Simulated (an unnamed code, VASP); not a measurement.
**AlCo: VASP beside the unnamed code**

One calculation is typed for both programs; each brings its own data sets. How far apart do they land? The cell is taken from a series of runs on this material, whose earlier steps may have relaxed, scaled, displaced or heated it; both programs get it as it stands.

Main program and level: unnamed code; plane waves, with VASP 6.6.1 beside it; PBEsol.

## Step 1: The starting structure

Symmetry: P4/mmm, No. 123, tetragonal system. Conventional cell: a = 2.855 Å, b = 2.855 Å, c = 2.709 Å, α = 90.00°, β = 90.00°, γ = 90.00°. Nearest to Al lie 8 Co at 2.43 Å and 2 Al at 2.71 Å. Nearest to Co lie 8 Al at 2.43 Å and 2 Co at 2.71 Å. Farther neighbours are not listed.

## Step 2: unnamed code: zone-centre phonons, PBEsol

The unnamed code runs on its PAW soft_1 files.

Second derivatives magnify differences that forces hide, and they need a tight electronic threshold.

input.yaml

```yaml
crystal:
  lattice:
    - [2.8552587369, 0.0, 0.0]
    - [0.0, 2.8552587369, 0.0]
    - [0.0, 0.0, 2.7093205703]
  atoms:
    - { symbol: Al, position: [0.0, 0.0, 0.0] }
    - { symbol: Co, position: [0.5, 0.5, 0.5] }
kpoints:
  mp_grid: { grid: [16, 16, 16] }
hamiltonian:
  xc: pbesol
  pseudopotentials: { kind: paw, paw: { folder: soft_1 }, xc_functional: pbe }
scf:
  occupations: { method: methfessel_paxton, width: 0.2 }
output:
  eigenvalues: true
phonons:
  method: dfpt
```

The run is started by

```sh
$ dft run input.yaml --threads 4 --pin off --max-ram 10240MiB --backend cpu --events-out ev --progress --plain --runs-dir out
```

Numbers of over 12 decimals in the logs are rounded to 6 here.

The log of the run:

```text
zone centre: on kpoints.mp_grid the ground state, and the responses unless they are solved on pairs of k-points, stand on 729 of the mesh's 4096 k-points, reduced under 8 symmetry operations, with k and −k counted as one. Each operation leaves every solved displacement unchanged or reverses it
Engine: dft, aarch64-unknown-linux-gnu
Pseudopotentials: kind: paw
Pseudopotential: Al, paw, valence charge 3, recommended cutoff 420 eV (normal), soft_1/Al.paw
Pseudopotential: Co, paw, valence charge 17, recommended cutoff 420 eV (normal), soft_1/Co.paw
Functional definition: PBEsol
  exchange = pbesol_x
  correlation = pbesol_c
Crystal: 2 atoms, lattice volume = 22.088 Å³
Basis set: ecut = 420 eV, 429 PW (Γ), exchange–correlation on 40×40×40 points (8 copies of the dense FFT grid, shifted against one another)
Bands: 14, of which v1, the nominal top of the filled ones, is band 10 counted from 1 (9 counted from 0)
Symmetry: 16 space group operations
k-points: 729 of 4096 (irreducible under 8 space group operations)
Non-local potential: Al, projectors of the file, l = 0: 2, l = 1: 2, l = 2: 1
Non-local potential: Co, projectors of the file, l = 0: 3, l = 1: 2, l = 2: 3, l = 3: 1
PAW form: soft (Blöchl's): semilocal exchange-correlation on the pseudo side does not see the compensation charge
PAW frozen core: Al, regenerated for the run's functional, and the local potential with it (the file was generated under x = pbe(κ = 0.804, μ = 0.219515), c = pbe(β = 0.066725))
PAW frozen core: Co, regenerated for the run's functional, and the local potential with it (the file was generated under x = pbe(κ = 0.804, μ = 0.219515), c = pbe(β = 0.066725))
PAW one-centre angular grid: Al, 110 points (default); XC on 64 Gauss nodes
PAW one-centre angular grid: Co, 590 points (default); XC on 64 Gauss nodes
Initial density: superposition of atomic densities (chi_scale 0.1, normalization cell, long waves kept (reshape's long-wave potential 0.00 eV rms))
Initial wavefunctions: pseudopotential atomic-orbital guess
Functional: x = pbesol(κ = 0.804, μ = 0.123457), c = pbesol(β = 0.046)
SCF iter   1: F=—  HF=-5618.955976 eV  |F-HF|=—  |Δ(HF+E_count)|=         —  Δρ=6.80e-2  dr2=8.76e-1  ethr=3.10e-3  ⟨swp⟩=4.1  Hψ=46418  notcnv=0
preconditioner: auto → none  [metal: Δε(μ)=0.006 eV  Ē_g=8.809 eV  σ=0.200 eV  W_gap=0.02  n_scr=6 (ndim 8)  ℏωp=27.4 eV  f_vac=0.000  D(μ)=1.02/eV (n_scr^D=6)  sad-step TF]
SCF iter   2: F=—  HF=-5618.942732 eV  |F-HF|=—  |Δ(HF+E_count)|=   1.32e-2  S|Δr|=    0.00e0  Δρ=7.50e-2  dr2=1.09e0  ethr=3.10e-3  ⟨swp⟩=1.0  Hψ=16043  notcnv=0
SCF iter   3: F=—  HF=-5618.753397 eV  |F-HF|=—  |Δ(HF+E_count)|=   1.89e-1  S|Δr|=    0.00e0  Δρ=1.41e-2  dr2=3.60e-2  ethr=3.10e-3  ⟨swp⟩=2.2  Hψ=13896  notcnv=0
SCF iter   4: F=—  HF=-5618.746343 eV  |F-HF|=—  |Δ(HF+E_count)|=   7.05e-3  S|Δr|=    0.00e0  Δρ=2.29e-3  dr2=8.60e-4  ethr=1.80e-4  ⟨swp⟩=1.1  Hψ=15629  notcnv=0  defer=17
SCF iter   5: F=—  HF=-5618.746154 eV  |F-HF|=—  |Δ(HF+E_count)|=   1.89e-4  S|Δr|=    0.00e0  Δρ=2.00e-4  dr2=4.14e-6  ethr=4.30e-6  ⟨swp⟩=2.2  Hψ=13139  notcnv=0  defer=17
SCF iter   6: F=—  HF=-5618.746148 eV  |F-HF|=—  |Δ(HF+E_count)|=   6.50e-6  S|Δr|=    0.00e0  Δρ=3.95e-5  dr2=1.43e-7  ethr=2.07e-8  ⟨swp⟩=2.5  Hψ=16797  notcnv=0  defer=17
SCF iter   7: F=—  HF=-5618.746148 eV  |F-HF|=—  |Δ(HF+E_count)|=   4.14e-8  S|Δr|=    0.00e0  Δρ=3.07e-6  dr2=1.23e-9  ethr=7.17e-10  ⟨swp⟩=2.8  Hψ=17800  notcnv=0  defer=17
SCF iter   8: F=—  HF=-5618.746148 eV  |F-HF|=—  |Δ(HF+E_count)|=  7.25e-10  S|Δr|=    0.00e0  Δρ=4.57e-7  dr2=1.79e-11  ethr=6.13e-12  ⟨swp⟩=2.3  Hψ=13417  notcnv=0  defer=17
SCF iter   9: F=-5618.746148 eV  HF=-5618.746148 eV  |F-HF|=9.09e-13  |Δ(HF+E_count)|=  9.09e-12  S|Δr|=    0.00e0  Δρ=1.31e-7  dr2=2.23e-12  ethr=1.00e-12  ⟨swp⟩=5.1  Hψ=42463  notcnv=0
SCF 1 converged in 9 iterations: F = -5618.746148 eV  dr2 = 2.23e-12
  greatest PAW one-centre occupation: 1.001 electrons in one spin orbital (limit 2), on the Co atom at site 1 (counted from 0), in its partial waves of l = 1
DFPT response loops at Γ: preconditioner auto → Kerker (q_TF=auto, 2.684 Å⁻¹) (partly filled bands, converged f_vac=0.000); β = 1.00, the filter's whole step (`scf.mixing.beta` (0.50) is not read by the response loops under this deck's `scf.mixing.preconditioner`; to damp them name `kerker` or `kerker_dos`, under which they read `scf.mixing.beta`, and type it under 1.00, their step now; both keys bind the ground state too); Broyden in place of MSR1
SCF converged after 9 iterations
Stability not checked: this state was not tested for a lower state beside it, because cold or Methfessel-Paxton smearing, or corrected tetrahedra, fill the levels in a way that the test cannot read (fill_not_monotonic; see scf.lower_state_search)
Free energy (F): -5618.746148 eV
Harris-Foulkes:  -5618.746148 eV  (|F-HF|=9.09e-13)
Internal energy: -5618.744935 eV  (E = F + TS)
E sigma→0 (E₀):  -5618.745845 eV
Entropy (-TS):   -0.001212 eV (-0.606 meV/atom)
Fermi energy:    15.125032 eV
Step filling:    the computed levels leave a gap of 0.0032 eV = 0.0 smearing widths at the electron count; against every level under it full and every level over it empty, smearing changes F+E_penalty+E_count by -0.078 meV and its σ→0 estimate by +0.225 meV
--- Per-component energies (eV) ---
  E_band       = -270.910210
  E_kinetic    = 323.941405
  E_local      = -3437.787964  (includes V_loc(G=0)·N_el)
  E_nonlocal   = 450.434177
  E_hartree    = 1555.443211
  E_xc         = -132.101440
  E_vxc        = -151.689146  (∫ρ·V_xc dr)
  E_paw        = -2000.706160  (= ΣΔE_a)
  E_vpaw       = -566.695195  (= ΣTr[D̂ρ^β])
  E_aug_tail   = -0.000015  (compensation charges beyond the density's cutoff)
  E_ewald      = -2378.175708
  E_core_change = 0.207559  (= ΣΔE_core)
  E_smearing   = -0.001212  (= −TS)
  E_closure    = 0.000000  (closes the sum)
  Σ components = -5618.746148   (vs F -5618.746148, Δ=0.00e0)
--- Band table (eV; the first three rows and the last of 729) ---
  k-point 0: bands = [... 6 lower, 12.0002, 14.1537, 14.3879, 14.3879, 20.6899, 20.6899, 22.7108, 23.8891]
  k-point 1: bands = [... 6 lower, 12.0071, 14.1599, 14.3326, 14.3326, 20.8087, 20.8087, 21.6582, 23.8816]
  k-point 2: bands = [... 6 lower, 12.0120, 14.1777, 14.1825, 14.1825, 20.1078, 21.1504, 21.1504, 23.8590]
  k-point 728: bands = [... 6 lower, 11.0150, 14.8464, 15.0600, 17.4424, 17.4424, 17.6553, 19.7453, 20.3850]
--- Phonons (Γ-DFPT): 4 representative perturbations + reference, on 729 of 4096 k-points (Σ response iterations 12) ---
  k mesh reduced under 8 symmetry operations, with k and −k counted as one. Each operation leaves every solved displacement unchanged or reverses it
  ASR residual: 6.968e-5 → 0.000e0 eV/Å²; symmetrization residual: 1.510e-6 eV/Å²
  ASR residual per site (eV/Å²): 1.58e-5 6.97e-5
  Γ frequencies (cm⁻¹): 0.00 0.00 0.00 348.25 349.73 349.73
  non-analytic LO–TO correction: not included (Born effective charges unavailable; polar crystals: no LO–TO splitting at Γ)
```

Elapsed: 24 s, on 4 threads of Arm Neoverse V1, shared host; peak memory 0.93 GiB.

In the SCF lines HF is the Harris–Foulkes energy and dr2 the Hartree energy of the density residual, in eV; the loop may stop once dr2 is under the threshold and the program's other checks hold. Hψ counts applications of the Hamiltonian.

[end of part 1 of 2]

[Lines on the potential files, build, host, timing and source positions are cut from VASP's logs without a mark.]

[Logs are printed without paths, hosts, clocks, repeated set-up lines and the standing remarks that a program may print on its own settings, such as how far it seeks lower states.]

[Hosts, paths, dates, database ids (printed as entryN), source tags and the programs' standing remarks are cut or masked in the printed files.]

[VASP runs that did not converge can be left out without a line of their own.]
